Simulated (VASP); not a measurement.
# HgPd (Potarite) (P4/mmm) in VASP: a series of runs

HgPd (Potarite) is run at these levels: PBEsol; tasks: single point.

Program: VASP 6.6.1. These are calculated values, not measurements. Logs are shortened: lines on timing, memory, paths and dates and some standing lists are left out, and cuts for length are marked.

## Step 1: The cell of the first run

Symmetry: P4/mmm, No. 123, tetragonal system. The conventional cell has a = 2.866 Å, b = 2.866 Å, c = 3.507 Å, α = 90.00°, β = 90.00°, γ = 90.00°. Hg (site symmetry 4/mmm) has 8 Pd at 2.68 Å and 4 Hg at 2.87 Å within 3.5 Å. Pd (site symmetry 4/mmm) has 8 Hg at 2.68 Å and 4 Pd at 2.87 Å within 3.5 Å.

## Step 2: Single point, PBEsol (volume scaled by 0.85)

Contents of INCAR:

```
  PREC = Accurate
  ENCUT = 520
  EDIFF = 1E-6
  ISMEAR = -1
  SIGMA = 0.05
  LREAL = F
  LASPH = T
  NELM = 80
  ALGO = Normal
  ISIF = 2
  LWAVE = F
  LCHARG = T
  GGA = PS
  LELF = T
  LVHAR = T
  NBANDS = 18
```

Contents of KPOINTS:

```
Automatic mesh
0
Gamma
  12 12 10
```

Contents of POSCAR:

```
HgPd
1.0
    2.8664336857      0.0000000000      0.0000000000
    0.0000000000      2.8664336857      0.0000000000
    0.0000000000      0.0000000000      3.5067870141
Hg Pd
1 1
Direct
    0.0000000000      0.0000000000      0.0000000000
    0.5000000000      0.5000000000      0.5000000000
```

Potentials or basis: VASP PAW PBE potentials, release 64 (Hg, Pd).

Command:

```sh
$ cat potpaw_PBE.64/Hg/POTCAR potpaw_PBE.64/Pd/POTCAR > POTCAR
$ mpirun -np 1 vasp_std > vasp.out
```

OUTCAR:

```text
PREC = Accurate
   ENCUT = 520
   EDIFF = 1E-6
   ISMEAR = -1
   LREAL = F
   LASPH = T
   NELM = 80
   ISIF = 2
   GGA = PS

 ion  position               nearest neighbor table
   1  0.000  0.000  0.000-   2 2.68   2 2.68   2 2.68   2 2.68   2 2.68   2 2.68   2 2.68   2 2.68

   2  0.500  0.500  0.500-   1 2.68   1 2.68   1 2.68   1 2.68   1 2.68   1 2.68   1 2.68   1 2.68

  LATTYP: Found a simple tetragonal cell.
 ALAT       =     2.8664336857
 C/A-ratio  =     1.2233972241

  Lattice vectors:

 A1 = (   2.8664336857,   0.0000000000,   0.0000000000)
 A2 = (   0.0000000000,   2.8664336857,   0.0000000000)
 A3 = (   0.0000000000,   0.0000000000,   3.5067870141)

Analysis of symmetry for initial positions (statically):
=====================================================================
 Subroutine PRICEL returns:
 Original cell was already a primitive cell.

 Routine SETGRP: Setting up the symmetry group for a
 simple tetragonal supercell.

 Subroutine GETGRP returns: Found 16 space group operations
 (whereof 16 operations were pure point group operations)
 out of a pool of 16 trial point group operations.

The static configuration has the point symmetry D_4h.

Analysis of symmetry for dynamics (positions and initial velocities):
=====================================================================
 Subroutine PRICEL returns:
 Original cell was already a primitive cell.

 Routine SETGRP: Setting up the symmetry group for a
 simple tetragonal supercell.

 Subroutine GETGRP returns: Found 16 space group operations
 (whereof 16 operations were pure point group operations)
 out of a pool of 16 trial point group operations.

The dynamic configuration has the point symmetry D_4h.

 Subroutine INISYM returns: Found 16 space group operations
 (whereof 16 operations are pure point group operations),
 and found     1 'primitive' translations

----------------------------------------------------------------------------------------

                                     Primitive cell

  volume of cell :      28.8133

  direct lattice vectors                    reciprocal lattice vectors
     2.866433686  0.000000000  0.000000000     0.348865562  0.000000000  0.000000000
     0.000000000  2.866433686  0.000000000     0.000000000  0.348865562  0.000000000
     0.000000000  0.000000000  3.506787014     0.000000000  0.000000000  0.285161316

  length of vectors
     2.866433686  2.866433686  3.506787014     0.348865562  0.348865562  0.285161316

  position of ions in fractional coordinates (direct lattice)
     0.000000000  0.000000000  0.000000000
     0.500000000  0.500000000  0.500000000

  ion indices of the primitive-cell ions
   primitive index   ion index
                 1           1
                 2           2

----------------------------------------------------------------------------------------

 KPOINTS: Automatic mesh

Automatic generation of k-mesh.
 Grid dimensions read from file:
 generate k-points for:   12   12   10

 Generating k-lattice:

  Cartesian coordinates                     Fractional coordinates (reciprocal lattice)
     0.029072130  0.000000000  0.000000000     0.083333333  0.000000000  0.000000000
     0.000000000  0.029072130  0.000000000     0.000000000  0.083333333  0.000000000
     0.000000000  0.000000000  0.028516132     0.000000000  0.000000000  0.100000000

  Length of vectors
     0.029072130  0.029072130  0.028516132

  Shift w.r.t. Gamma in fractional coordinates (k-lattice)
     0.000000000  0.000000000  0.000000000

 Subroutine IBZKPT returns following result:
 ===========================================

 Found    168 irreducible k-points:

 Following reciprocal coordinates:
            Coordinates               Weight
  0.000000  0.000000  0.000000      1.000000
  0.083333  0.000000  0.000000      4.000000
  0.166667  0.000000  0.000000      4.000000
  0.250000  0.000000  0.000000      4.000000
  0.333333  0.000000  0.000000      4.000000
  0.416667  0.000000  0.000000      4.000000
[... 16 lines left out ...]
  0.333333  0.333333  0.000000      4.000000
  0.416667  0.333333  0.000000      8.000000
 [... further k-points ...]
   k-points           NKPTS =    168   k-points in BZ     NKDIM =    168   number of bands    NBANDS=     18
   number of dos      NEDOS =    301   number of ions     NIONS =      2
   total plane-waves  NPLWV =  16128
   dimension x,y,z NGX =    24 NGY =   24 NGZ =   28
   dimension x,y,z NGXF=    48 NGYF=   48 NGZF=   56
   ions per type =               1   1
   NGX,Y,Z   is equivalent  to a cutoff of  13.92, 13.92, 13.27 a.u.
   NGXF,Y,Z  is equivalent  to a cutoff of  27.84, 27.84, 26.55 a.u.
 SYSTEM =  unknown system
   PREC   = accura    normal or accurate (medium, high low for compatibility)
   ISTART =      0    job   : 0-new  1-cont  2-samecut
   ICHARG =      2    charge: 1-file 2-atom 10-const
   ISPIN  =      1    spin polarized calculation?
   LNONCOLLINEAR =      F non collinear calculations
   LSORBIT =      F    spin-orbit coupling
   LASPH  =      T    aspherical Exc in radial PAW
   ENCUT  =  520.0 eV  38.22 Ry    6.18 a.u.   5.33  5.33  6.52*2*pi/ulx,y,z
   NELM   =     80;   NELMIN=  2; NELMDL= -5     # of ELM steps
   EDIFF  = 0.1E-05   stopping-criterion for ELM
   LREAL  =      F    real-space projection
   EDIFFG = 0.1E-04   stopping-criterion for IOM
   NSW    =      0    number of steps for IOM
   IBRION =     -1    ionic relax: 0-MD 1-quasi-New 2-CG
   NFREE  =      0    steps in history (QN), initial steepest desc. (CG)
   ISIF   =      2    stress and relaxation
   ISYM   =      2    0-nonsym 1-usesym 2-fastsym
   POTIM  = 0.5000    time-step for ionic-motion
   TEBEG  =    0.0;   TEEND  =   0.0 temperature during run
   PSTRESS=    0.0 pullay stress
   NELECT =      22.0000    total number of electrons
   NUPDOWN=      -1.0000    fix difference up-down
   EMIN   =  10.00;   EMAX   =-10.00  energy-range for DOS
   EFERMI =   0.00;   METHOD = LEGACY
   ISMEAR =    -1;   SIGMA  =   0.05  broadening in eV -4-tet -1-fermi 0-gaus
   EFERMI_NEDOS =   21; number of points for ismear=-14 and -15
   IALGO  =     38    algorithm
   IMIX   =      4    mixing-type and parameters
     AMIX     =   0.40;   BMIX     =  1.00
     AMIX_MAG =   1.60;   BMIX_MAG =  1.00
  volume/ion in A,a.u.               =      14.41        97.22
  Fermi-wavevector in a.u.,A,eV,Ry     =   1.496298  2.827593 30.462175  2.238907
  Thomas-Fermi vector in A             =   2.608332
   LORBIT       =      0    0 simple, 1 ext, 2 COOP (PROOUT), +10 PAW based schemes
   GGA     = PS    functional components
   LHFCALC =     F    Hartree Fock is set to
   AEXX    =    0.0000 exact exchange contribution
   IVDW    =     0    specifies the selected vdW correction
   LEPSILON=     F    determine dielectric tensor
   LRPA    =     F    only Hartree local field effects (RPA)
 non-spin polarized calculation
  energy-cutoff  :      520.00
  volume of cell :       28.81
 maximum number of plane-waves:       797
 NGX is ok and might be reduce to    24
   NGX = 11   NGY = 11   NGZ = 13

 number of electron      21.9999998 magnetization

 Free energy of the ion-electron system (eV)
  ---------------------------------------------------
  ext. energy  EPLUGINS =         0.00000000
  ---------------------------------------------------
  free energy    TOTEN  =        -6.42931991 eV

  energy without entropy =       -6.42696494  energy(sigma->0) =       -6.42814242

 E-fermi :   9.1752     XC(G=0): -13.7155

 val. band max:        9.1100530822   @ k =   0.1667   0.0000   0.3000
 cond. band min:       9.2141220187   @ k =   0.5000   0.4167   0.1000
 fundamental gap:      0.1040689365
 Fermi energy:         9.1752208632

 k-point     1 :       0.0000    0.0000    0.0000
  band No.  band energies     occupation
      1      -2.2924      2.00000
      2      -0.7218      2.00000
      3      -0.4395      2.00000
      4       1.4427      2.00000
      5       1.4427      2.00000
      6       2.1976      2.00000
[... 10 lines left out ...]
     17      26.0076      0.00000
     18      27.5842      0.00000

 k-point     2 :       0.0833    0.0000    0.0000
  band No.  band energies     occupation
      1      -2.1270      2.00000
      2      -0.6360      2.00000
      3      -0.3659      2.00000
      4       1.3858      2.00000
      5       1.4758      2.00000
      6       2.1399      2.00000
[... 10 lines left out ...]
     17      26.4820      0.00000
     18      27.5920      0.00000

 k-point     3 :       0.1667    0.0000    0.0000
  band No.  band energies     occupation
      1      -1.6683      2.00000
      2      -0.3960      2.00000
      3      -0.1287      2.00000
      4       1.2332      2.00000
      5       1.5691      2.00000
      6       1.9853      2.00000
[... 10 lines left out ...]
     17      26.3802      0.00000
     18      26.5531      0.00000

 k-point     4 :       0.2500    0.0000    0.0000
  band No.  band energies     occupation
      1      -1.0676      2.00000
      2      -0.0376      2.00000
      3       0.3420      2.00000
      4       1.0308      2.00000
      5       1.7036      2.00000
      6       1.7806      2.00000
[... 375 lines left out ...]
      4       0.7055      2.00000
      5       1.3264      2.00000
      6       4.8348      2.00000
[... 10 lines left out ...]
     17      21.6889      0.00000
     18      22.0809      0.00000

 k-point    23 :       0.3333    0.3333    0.0000
  band No.  band energies     occupation
      1      -0.2835      2.00000
      2       0.2663      2.00000
      3       0.2895      2.00000
      4       0.5755      2.00000
      5       1.8015      2.00000
      6       3.2704      2.00000
[... 10 lines left out ...]
     17      22.6521      0.00000
     18      24.1361      0.00000

 k-point    24 :       0.4167    0.3333    0.0000
  band No.  band energies     occupation
      1      -0.4787      2.00000
      2       0.1300      2.00000
      3       0.2404      2.00000
      4       0.3507      2.00000
      5       2.1626      2.00000
      6       4.2588      2.00000
[... 10 lines left out ...]
     17      21.7248      0.00000
     18      22.9802      0.00000

 [... further k-points ...]

------------------------ aborting loop because EDIFF is reached ----------------------------------------

  FORCE on cell =-STRESS in cart. coord.  units (eV):
  Direction    XX          YY          ZZ          XY          YZ          ZX
  --------------------------------------------------------------------------------------
  -------------------------------------------------------------------------------------
  Total        7.1869988      7.1869988      7.3494416      0.0000000     -0.0000000      0.0000000
  in kB      399.6363332    399.6363332    408.6690408      0.0000000     -0.0000000      0.0000000
  external PRESSURE =     402.6472357 kB  Pullay stress =       0.0000000 kB

 VOLUME and BASIS-vectors are now :
 -----------------------------------------------------------------------------
  energy-cutoff  :      520.00
  volume of cell :       28.81
      direct lattice vectors                 reciprocal lattice vectors
     2.866433686  0.000000000  0.000000000     0.348865562  0.000000000  0.000000000
     0.000000000  2.866433686  0.000000000     0.000000000  0.348865562  0.000000000
     0.000000000  0.000000000  3.506787014     0.000000000  0.000000000  0.285161316

 POSITION                                       TOTAL-FORCE (eV/Angst)
 -----------------------------------------------------------------------------------
      0.00000      0.00000      0.00000         0.000000      0.000000      0.000000
      1.43322      1.43322      1.75339         0.000000      0.000000      0.000000
 -----------------------------------------------------------------------------------
    total drift:                                0.000000      0.000000     -0.000000

  FREE ENERGIE OF THE ION-ELECTRON SYSTEM (eV)
  ---------------------------------------------------
  free  energy   TOTEN  =        -6.4293199126 eV

  energy  without entropy=       -6.4269649368  energy(sigma->0) =       -6.42814242
```

It took 2.8 min on 1 thread of AMD EPYC 7R13, shared host; peak memory 0.19 GiB.

What came out:

```
Free energy            : -6.4293 eV
Pressure               : 40.3 GPa
Band gap on the k mesh : zero (band 11 reaches 12.20 eV, above the bottom of band 12 at 7.24 eV)
```

Levels at points of the mesh, in eV from the Fermi level:
| k point | band 7 | band 8 | band 9 | band 10 | band 11 | band 12 | band 13 | band 14 | band 15 | band 16 |
| --- | --- | --- | --- | --- | --- | --- | --- | --- | --- | --- |
| (0.00, 0.00, 0.00) | -4.19 | -3.24 | -1.72 | -1.72 | -1.63 | 2.51 | 8.67 | 8.67 | 10.20 | 15.70 |
| (0.50, 0.00, 0.00) | -4.51 | -4.48 | -3.71 | -3.14 | -2.49 | 0.28 | 11.07 | 11.57 | 12.45 | 12.49 |
| (0.50, 0.50, 0.00) | -2.03 | -1.76 | -1.76 | -0.97 | -0.63 | -0.63 | 4.36 | 7.61 | 11.18 | 11.43 |
| (0.00, 0.00, 0.50) | -6.39 | -4.92 | -3.04 | -3.04 | -2.38 | -1.93 | 14.40 | 14.40 | 15.25 | 15.92 |
| (0.50, 0.00, 0.50) | -3.76 | -2.31 | -1.92 | -1.68 | -1.61 | -1.56 | 2.81 | 5.51 | 13.83 | 14.26 |
| (0.50, 0.50, 0.50) | -5.22 | -5.22 | -2.11 | -0.96 | 2.29 | 6.08 | 6.08 | 7.10 | 7.10 | 8.06 |

Caveat: the PAW data sets were made with another functional, which shifts forces and pressure a little; spin-orbit coupling is left out, which moves the levels of the heavy elements.

## Step 3: Single point, PBEsol (volume scaled by 0.85)

Contents of INCAR:

```
SYSTEM = HgPd
ALGO = Normal
EDIFF = 1E-7
ENCUT = 520
GGA = PS
ISIF = 2
ISMEAR = -1
LASPH = .TRUE.
LCHARG = .FALSE.
LREAL = .FALSE.
LWAVE = .FALSE.
NBANDS = 18
NELM = 60
PREC = Accurate
SIGMA = 0.05
```

Contents of KPOINTS:

```
k-points
0
G
  12 12 10
  0 0 0
```

POSCAR is that of step 2.

Potentials or basis: VASP PAW PBE potentials, release 64 (Hg, Pd).

Command:

```sh
$ cat potpaw_PBE.64/Hg/POTCAR potpaw_PBE.64/Pd/POTCAR > POTCAR
$ mpirun -np 1 vasp_std > vasp.out
```

Wall time 3.2 min (1 thread of AMD EPYC 7R13, shared host); peak memory 0.19 GiB.

Results (log left out):

| Property | Result |
| --- | --- |
| Free energy | -6.4293 eV |
| Pressure | 40.3 GPa |
| Band gap on the k mesh | zero (band 11 reaches 12.20 eV, above the bottom of band 12 at 7.24 eV) |

Stress tensor (GPa, compression positive):
```
39.99  0.00  0.00
 0.00 39.99  0.00
 0.00  0.00 40.90
```

Levels at points of the mesh, in eV from the Fermi level:
| k point | band 7 | band 8 | band 9 | band 10 | band 11 | band 12 | band 13 | band 14 | band 15 | band 16 |
| --- | --- | --- | --- | --- | --- | --- | --- | --- | --- | --- |
| (0.00, 0.00, 0.00) | -4.19 | -3.24 | -1.72 | -1.72 | -1.63 | 2.51 | 8.67 | 8.67 | 10.20 | 15.70 |
| (0.50, 0.00, 0.00) | -4.51 | -4.48 | -3.71 | -3.14 | -2.49 | 0.28 | 11.07 | 11.57 | 12.45 | 12.49 |
| (0.50, 0.50, 0.00) | -2.03 | -1.76 | -1.76 | -0.97 | -0.63 | -0.63 | 4.36 | 7.61 | 11.18 | 11.43 |
| (0.00, 0.00, 0.50) | -6.39 | -4.92 | -3.04 | -3.04 | -2.38 | -1.93 | 14.40 | 14.40 | 15.25 | 15.92 |
| (0.50, 0.00, 0.50) | -3.76 | -2.31 | -1.92 | -1.68 | -1.61 | -1.56 | 2.81 | 5.51 | 13.83 | 14.26 |
| (0.50, 0.50, 0.50) | -5.22 | -5.22 | -2.11 | -0.96 | 2.29 | 6.08 | 6.08 | 7.10 | 7.10 | 8.06 |

Caveat: the PAW data sets were made with another functional, which shifts forces and pressure a little; spin-orbit coupling is left out, which moves the levels of the heavy elements.
